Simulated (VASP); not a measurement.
# CaZn2Sb2 (P-3m1) in VASP: further runs

Runs on CaZn2Sb2. Level: r2SCAN. Tasks: single point.

All numbers are computed with VASP 6.6.1; they aren't measurements. Logs are shortened: lines on timing, memory, paths and dates and some standing lists are left out, and cuts for length are marked.

### 1 The cell of the first run

Symmetry: P-3m1, No. 164, trigonal system. Conventional cell: a = 4.445 Å, b = 4.445 Å, c = 7.455 Å, α = 90.00°, β = 90.00°, γ = 120.00°. Within 4.2 Å of Ca (site symmetry -3m) lie 6 Sb at 3.21 Å and 6 Zn at 3.76 Å. Within 3.6 Å of Zn (site symmetry 3m) lie 4 Sb at 2.69 to 2.78 Å and 3 Zn at 3.23 Å. Sb (site symmetry 3m) has 4 Zn at 2.69 to 2.78 Å and 3 Ca at 3.21 Å within 3.6 Å.

### 2 Single point, r2SCAN

The input, POSCAR:

```
CaZn2Sb2
1.0
    4.4450402965      0.0000000000      0.0000000000
   -2.2225201482      3.8495178176      0.0000000000
    0.0000000000      0.0000000000      7.4545183524
Ca Zn Sb
1 2 2
Direct
    0.0000000000      0.0000000000      0.0000000000
    0.3333333333      0.6666666667      0.6319210958
    0.6666666667      0.3333333333      0.3680789042
    0.3333333333      0.6666666667      0.2588350630
    0.6666666667      0.3333333333      0.7411649370
```

The input, INCAR.step1:

```
SYSTEM = CaZn2Sb2
ALGO     = Normal         ! electronic algorithm
EDIFF    = 1E-4           ! SCF threshold, eV
ENCUT    = 520            ! plane-wave cutoff, eV
GGA      = PE             ! functional
ISMEAR   = -1             ! smearing method
LASPH    = .TRUE.         ! aspherical terms in the spheres
LCHARG   = .FALSE.        ! write CHGCAR
LREAL    = .FALSE.        ! projectors in reciprocal space
LWAVE    = .TRUE.         ! write WAVECAR
NBANDS   = 30             ! bands
NELM     = 100            ! most SCF steps
PREC     = Accurate       ! precision mode
SIGMA    = 0.1            ! smearing width, eV
```

The input, INCAR.step2:

```
SYSTEM = CaZn2Sb2
ALGO     = Normal         ! electronic algorithm
EDIFF    = 1E-7           ! SCF threshold, eV
ENCUT    = 520            ! plane-wave cutoff, eV
ISIF     = 2              ! what is computed and relaxed
ISMEAR   = -1             ! smearing method
ISTART   = 1            
LASPH    = .TRUE.         ! aspherical terms in the spheres
LCHARG   = .FALSE.        ! write CHGCAR
LMIXTAU  = .TRUE.       
LREAL    = .FALSE.        ! projectors in reciprocal space
LWAVE    = .FALSE.        ! write WAVECAR
METAGGA  = R2SCAN         ! meta-GGA
NBANDS   = 30             ! bands
NELM     = 100            ! most SCF steps
PREC     = Accurate       ! precision mode
SIGMA    = 0.1            ! smearing width, eV
```

The input, KPOINTS:

```
k-points
0
G
  8 8 5
  0 0 0
```

Potentials or basis: VASP PAW PBE potentials, release 64 (Ca_sv, Zn, Sb).

The run is started by

```
$ cat potpaw_PBE.64/Ca_sv/POTCAR potpaw_PBE.64/Zn/POTCAR potpaw_PBE.64/Sb/POTCAR > POTCAR
$ cp INCAR.step1 INCAR
$ mpirun -np 1 vasp_std > vasp.out
$ cp INCAR.step2 INCAR
$ mpirun -np 1 vasp_std > vasp.out
```

OUTCAR:

```text
SYSTEM = CaZn2Sb2
   EDIFF = 1E-7
   ENCUT = 520
   ISIF = 2
   ISMEAR = -1
   ISTART = 1
   LASPH = .TRUE.
   LREAL = .FALSE.
   METAGGA = R2SCAN
   NELM = 100
   PREC = Accurate

 ion  position               nearest neighbor table
   1  0.000  0.000  0.000-   4 3.21   5 3.21   4 3.21   5 3.21   5 3.21   4 3.21
   2  0.333  0.667  0.632-   5 2.69   5 2.69   5 2.69   4 2.78
   3  0.667  0.333  0.368-   4 2.69   4 2.69   4 2.69   5 2.78
   4  0.333  0.667  0.259-   3 2.69   3 2.69   3 2.69   2 2.78   1 3.21   1 3.21   1 3.21
   5  0.667  0.333  0.741-   2 2.69   2 2.69   2 2.69   3 2.78   1 3.21   1 3.21   1 3.21

  LATTYP: Found a hexagonal cell.
 ALAT       =     4.4450402965
 C/A-ratio  =     1.6770417938

  Lattice vectors:

 A1 = (   4.4450402965,   0.0000000000,   0.0000000000)
 A2 = (  -2.2225201482,   3.8495178176,   0.0000000000)
 A3 = (   0.0000000000,   0.0000000000,   7.4545183524)

Analysis of symmetry for initial positions (statically):
=====================================================================
 Subroutine PRICEL returns:
 Original cell was already a primitive cell.

 Routine SETGRP: Setting up the symmetry group for a
 hexagonal supercell.

 Subroutine GETGRP returns: Found 12 space group operations
 (whereof 12 operations were pure point group operations)
 out of a pool of 24 trial point group operations.

The static configuration has the point symmetry D_3d.

Analysis of symmetry for dynamics (positions and initial velocities):
=====================================================================
 Subroutine PRICEL returns:
 Original cell was already a primitive cell.

 Routine SETGRP: Setting up the symmetry group for a
 hexagonal supercell.

 Subroutine GETGRP returns: Found 12 space group operations
 (whereof 12 operations were pure point group operations)
 out of a pool of 24 trial point group operations.

The dynamic configuration has the point symmetry D_3d.

 Subroutine INISYM returns: Found 12 space group operations
 (whereof 12 operations are pure point group operations),
 and found     1 'primitive' translations

----------------------------------------------------------------------------------------

                                     Primitive cell

  volume of cell :     127.5562

  direct lattice vectors                    reciprocal lattice vectors
     4.445040297  0.000000000  0.000000000     0.224969839  0.129886397  0.000000000
    -2.222520148  3.849517818  0.000000000     0.000000000  0.259772794  0.000000000
     0.000000000  0.000000000  7.454518352     0.000000000  0.000000000  0.134146829

[... 87 lines left out ...]
   ENCUT  =  520.0 eV  38.22 Ry    6.18 a.u.   8.26  8.26 13.86*2*pi/ulx,y,z
   NELM   =    100;   NELMIN=  2; NELMDL=  0     # of ELM steps
   EDIFF  = 0.1E-06   stopping-criterion for ELM
   LREAL  =      F    real-space projection
   EDIFFG = 0.1E-05   stopping-criterion for IOM
   NSW    =      0    number of steps for IOM
   IBRION =     -1    ionic relax: 0-MD 1-quasi-New 2-CG
   NFREE  =      0    steps in history (QN), initial steepest desc. (CG)
   ISIF   =      2    stress and relaxation
   ISYM   =      2    0-nonsym 1-usesym 2-fastsym
   POTIM  = 0.5000    time-step for ionic-motion
   TEBEG  =    0.0;   TEEND  =   0.0 temperature during run
   PSTRESS=    0.0 pullay stress
   NELECT =      44.0000    total number of electrons
   NUPDOWN=      -1.0000    fix difference up-down
   EMIN   =  10.00;   EMAX   =-10.00  energy-range for DOS
   EFERMI =   0.00;   METHOD = LEGACY
   ISMEAR =    -1;   SIGMA  =   0.10  broadening in eV -4-tet -1-fermi 0-gaus
   EFERMI_NEDOS =   21; number of points for ismear=-14 and -15
   IALGO  =     38    algorithm
   IMIX   =      4    mixing-type and parameters
     AMIX     =   0.40;   BMIX     =  1.00
     AMIX_MAG =   1.60;   BMIX_MAG =  1.00
  volume/ion in A,a.u.               =      25.51       172.16
  Fermi-wavevector in a.u.,A,eV,Ry     =   1.148132  2.169655 17.935298  1.318207
  Thomas-Fermi vector in A             =   2.284809
   LORBIT       =      0    0 simple, 1 ext, 2 COOP (PROOUT), +10 PAW based schemes
   METAGGA = R2SCAN    functional components
   LHFCALC =     F    Hartree Fock is set to
   AEXX    =    0.0000 exact exchange contribution
   IVDW    =     0    specifies the selected vdW correction
   LEPSILON=     F    determine dielectric tensor
   LRPA    =     F    only Hartree local field effects (RPA)
 non-spin polarized calculation
  energy-cutoff  :      520.00
  volume of cell :      127.56
 maximum number of plane-waves:      3456
 NGX is ok and might be reduce to    36
   NGX = 17   NGY = 17   NGZ = 27

 number of electron      43.9999980 magnetization

 Free energy of the ion-electron system (eV)
  ---------------------------------------------------
  ext. energy  EPLUGINS =         0.00000000
  ---------------------------------------------------
  free energy    TOTEN  =       -79.03362282 eV

  energy without entropy =      -79.02783965  energy(sigma->0) =      -79.03073124

 E-fermi :   4.7157     XC(G=0): -10.0707

 val. band max:        4.6755635579   @ k =   0.0000   0.0000   0.0000
 cond. band min:       4.7754603512   @ k =   0.0000   0.0000   0.0000
 fundamental gap:      0.0998967932
 Fermi energy:         4.7156910120

 k-point     1 :       0.0000    0.0000    0.0000
  band No.  band energies     occupation
      1     -38.8340      2.00000
      2     -18.9983      2.00000
      3     -18.9508      2.00000
      4     -18.9508      2.00000
      5      -6.8013      2.00000
      6      -5.6177      2.00000
[... 781 lines left out ...]
     29       9.1621      0.00000
     30       9.3951      0.00000

 [... further k-points ...]
[... 5 lines left out ...]
  --------------------------------------------------------------------------------------
  -------------------------------------------------------------------------------------
  Total        0.1048999      0.1048999      0.1522635      0.0000000      0.0000000      0.0000000
  in kB        1.3176009      1.3176009      1.9125147      0.0000000      0.0000000      0.0000000
  external PRESSURE =       1.5159055 kB  Pullay stress =       0.0000000 kB

 VOLUME and BASIS-vectors are now :
 -----------------------------------------------------------------------------
  energy-cutoff  :      520.00
  volume of cell :      127.56
      direct lattice vectors                 reciprocal lattice vectors
     4.445040297  0.000000000  0.000000000     0.224969839  0.129886397  0.000000000
    -2.222520148  3.849517818  0.000000000     0.000000000  0.259772794  0.000000000
     0.000000000  0.000000000  7.454518352     0.000000000  0.000000000  0.134146829

 POSITION                                       TOTAL-FORCE (eV/Angst)
 -----------------------------------------------------------------------------------
      0.00000      0.00000      0.00000         0.000000      0.000000      0.000000
     -0.00000      2.56635      4.71067         0.000000     -0.000000     -0.007229
      2.22252      1.28317      2.74385        -0.000000      0.000000      0.007229
     -0.00000      2.56635      1.92949         0.000000     -0.000000      0.001005
      2.22252      1.28317      5.52503         0.000000      0.000000     -0.001005
 -----------------------------------------------------------------------------------
    total drift:                                0.000000      0.000000      0.000000

  FREE ENERGIE OF THE ION-ELECTRON SYSTEM (eV)
  ---------------------------------------------------
  free  energy   TOTEN  =       -79.0336228237 eV

  energy  without entropy=      -79.0278396542  energy(sigma->0) =      -79.03073124
```

OUTCAR.step1:

```text
SYSTEM = CaZn2Sb2
   EDIFF = 1E-4
   ENCUT = 520
   GGA = PE
   ISMEAR = -1
   LASPH = .TRUE.
   LREAL = .FALSE.
   NELM = 100
[... 1023 lines left out ...]
      2.22252      1.28317      2.74385         0.000000     -0.000000     -0.023910
     -0.00000      2.56635      1.92949         0.000000     -0.000000     -0.152381
      2.22252      1.28317      5.52503        -0.000000      0.000000      0.152381
 -----------------------------------------------------------------------------------
    total drift:                                0.000000      0.000000      0.000000

  FREE ENERGIE OF THE ION-ELECTRON SYSTEM (eV)
  ---------------------------------------------------
  free  energy   TOTEN  =       -14.6540250946 eV

  energy  without entropy=      -14.6433230561  energy(sigma->0) =      -14.64867408
```

OSZICAR.step1:

```text
N       E                     dE             d eps       ncg     rms          rms(c)
DAV:   1     0.299525174801E+03    0.29953E+03   -0.19674E+04  2400   0.154E+03
DAV:   2     0.463617952641E+01   -0.29489E+03   -0.28778E+03  2532   0.359E+02
DAV:   3    -0.145471294832E+02   -0.19183E+02   -0.18919E+02  2906   0.987E+01
DAV:   4    -0.153442232660E+02   -0.79709E+00   -0.79294E+00  3980   0.149E+01
DAV:   5    -0.153567441968E+02   -0.12521E-01   -0.12518E-01  2940   0.172E+00    0.630E+00
DAV:   6    -0.146689107648E+02    0.68783E+00   -0.31716E+00  3126   0.270E+01    0.479E+00
DAV:   7    -0.146517128140E+02    0.17198E-01   -0.60180E-01  2834   0.607E+00    0.247E+00
DAV:   8    -0.146533368774E+02   -0.16241E-02   -0.31722E-02  3180   0.136E+00    0.641E-01
DAV:   9    -0.146537951983E+02   -0.45832E-03   -0.50860E-03  3206   0.806E-01    0.973E-02
DAV:  10    -0.146538885903E+02   -0.93392E-04   -0.10382E-03  3060   0.289E-01    0.497E-02
DAV:  11    -0.146540237577E+02   -0.13517E-03   -0.33028E-04  2334   0.755E-02    0.208E-02
DAV:  12    -0.146540250946E+02   -0.13370E-05   -0.19660E-05  1596   0.313E-02
   1 F= -.14654025E+02 E0= -.14648674E+02  d E =-.107020E-01
```

It took 15 min on 1 thread of Intel Xeon 8259CL, shared host; peak memory 0.39 GiB.

Results:

* Free energy: -79.0336 eV
* Pressure: 0.2 GPa
* Largest force: 0.007 eV/Å
* Band gap on the k mesh: 0.10 eV

Forces in eV/Å, atoms in the order of the input:
```
Ca   0.000  0.000  0.000
Zn   0.000  0.000 -0.007
Zn   0.000  0.000  0.007
Sb   0.000  0.000  0.001
Sb   0.000  0.000 -0.001
```

Caveat: semilocal functionals underestimate gaps, and a narrow one can read as zero; the PAW data sets were made with another functional, which shifts forces and pressure a little; spin-orbit coupling is left out, which moves the levels of the heavy elements. A k mesh can miss the band edges.

(Continued in part 2 of 2.)
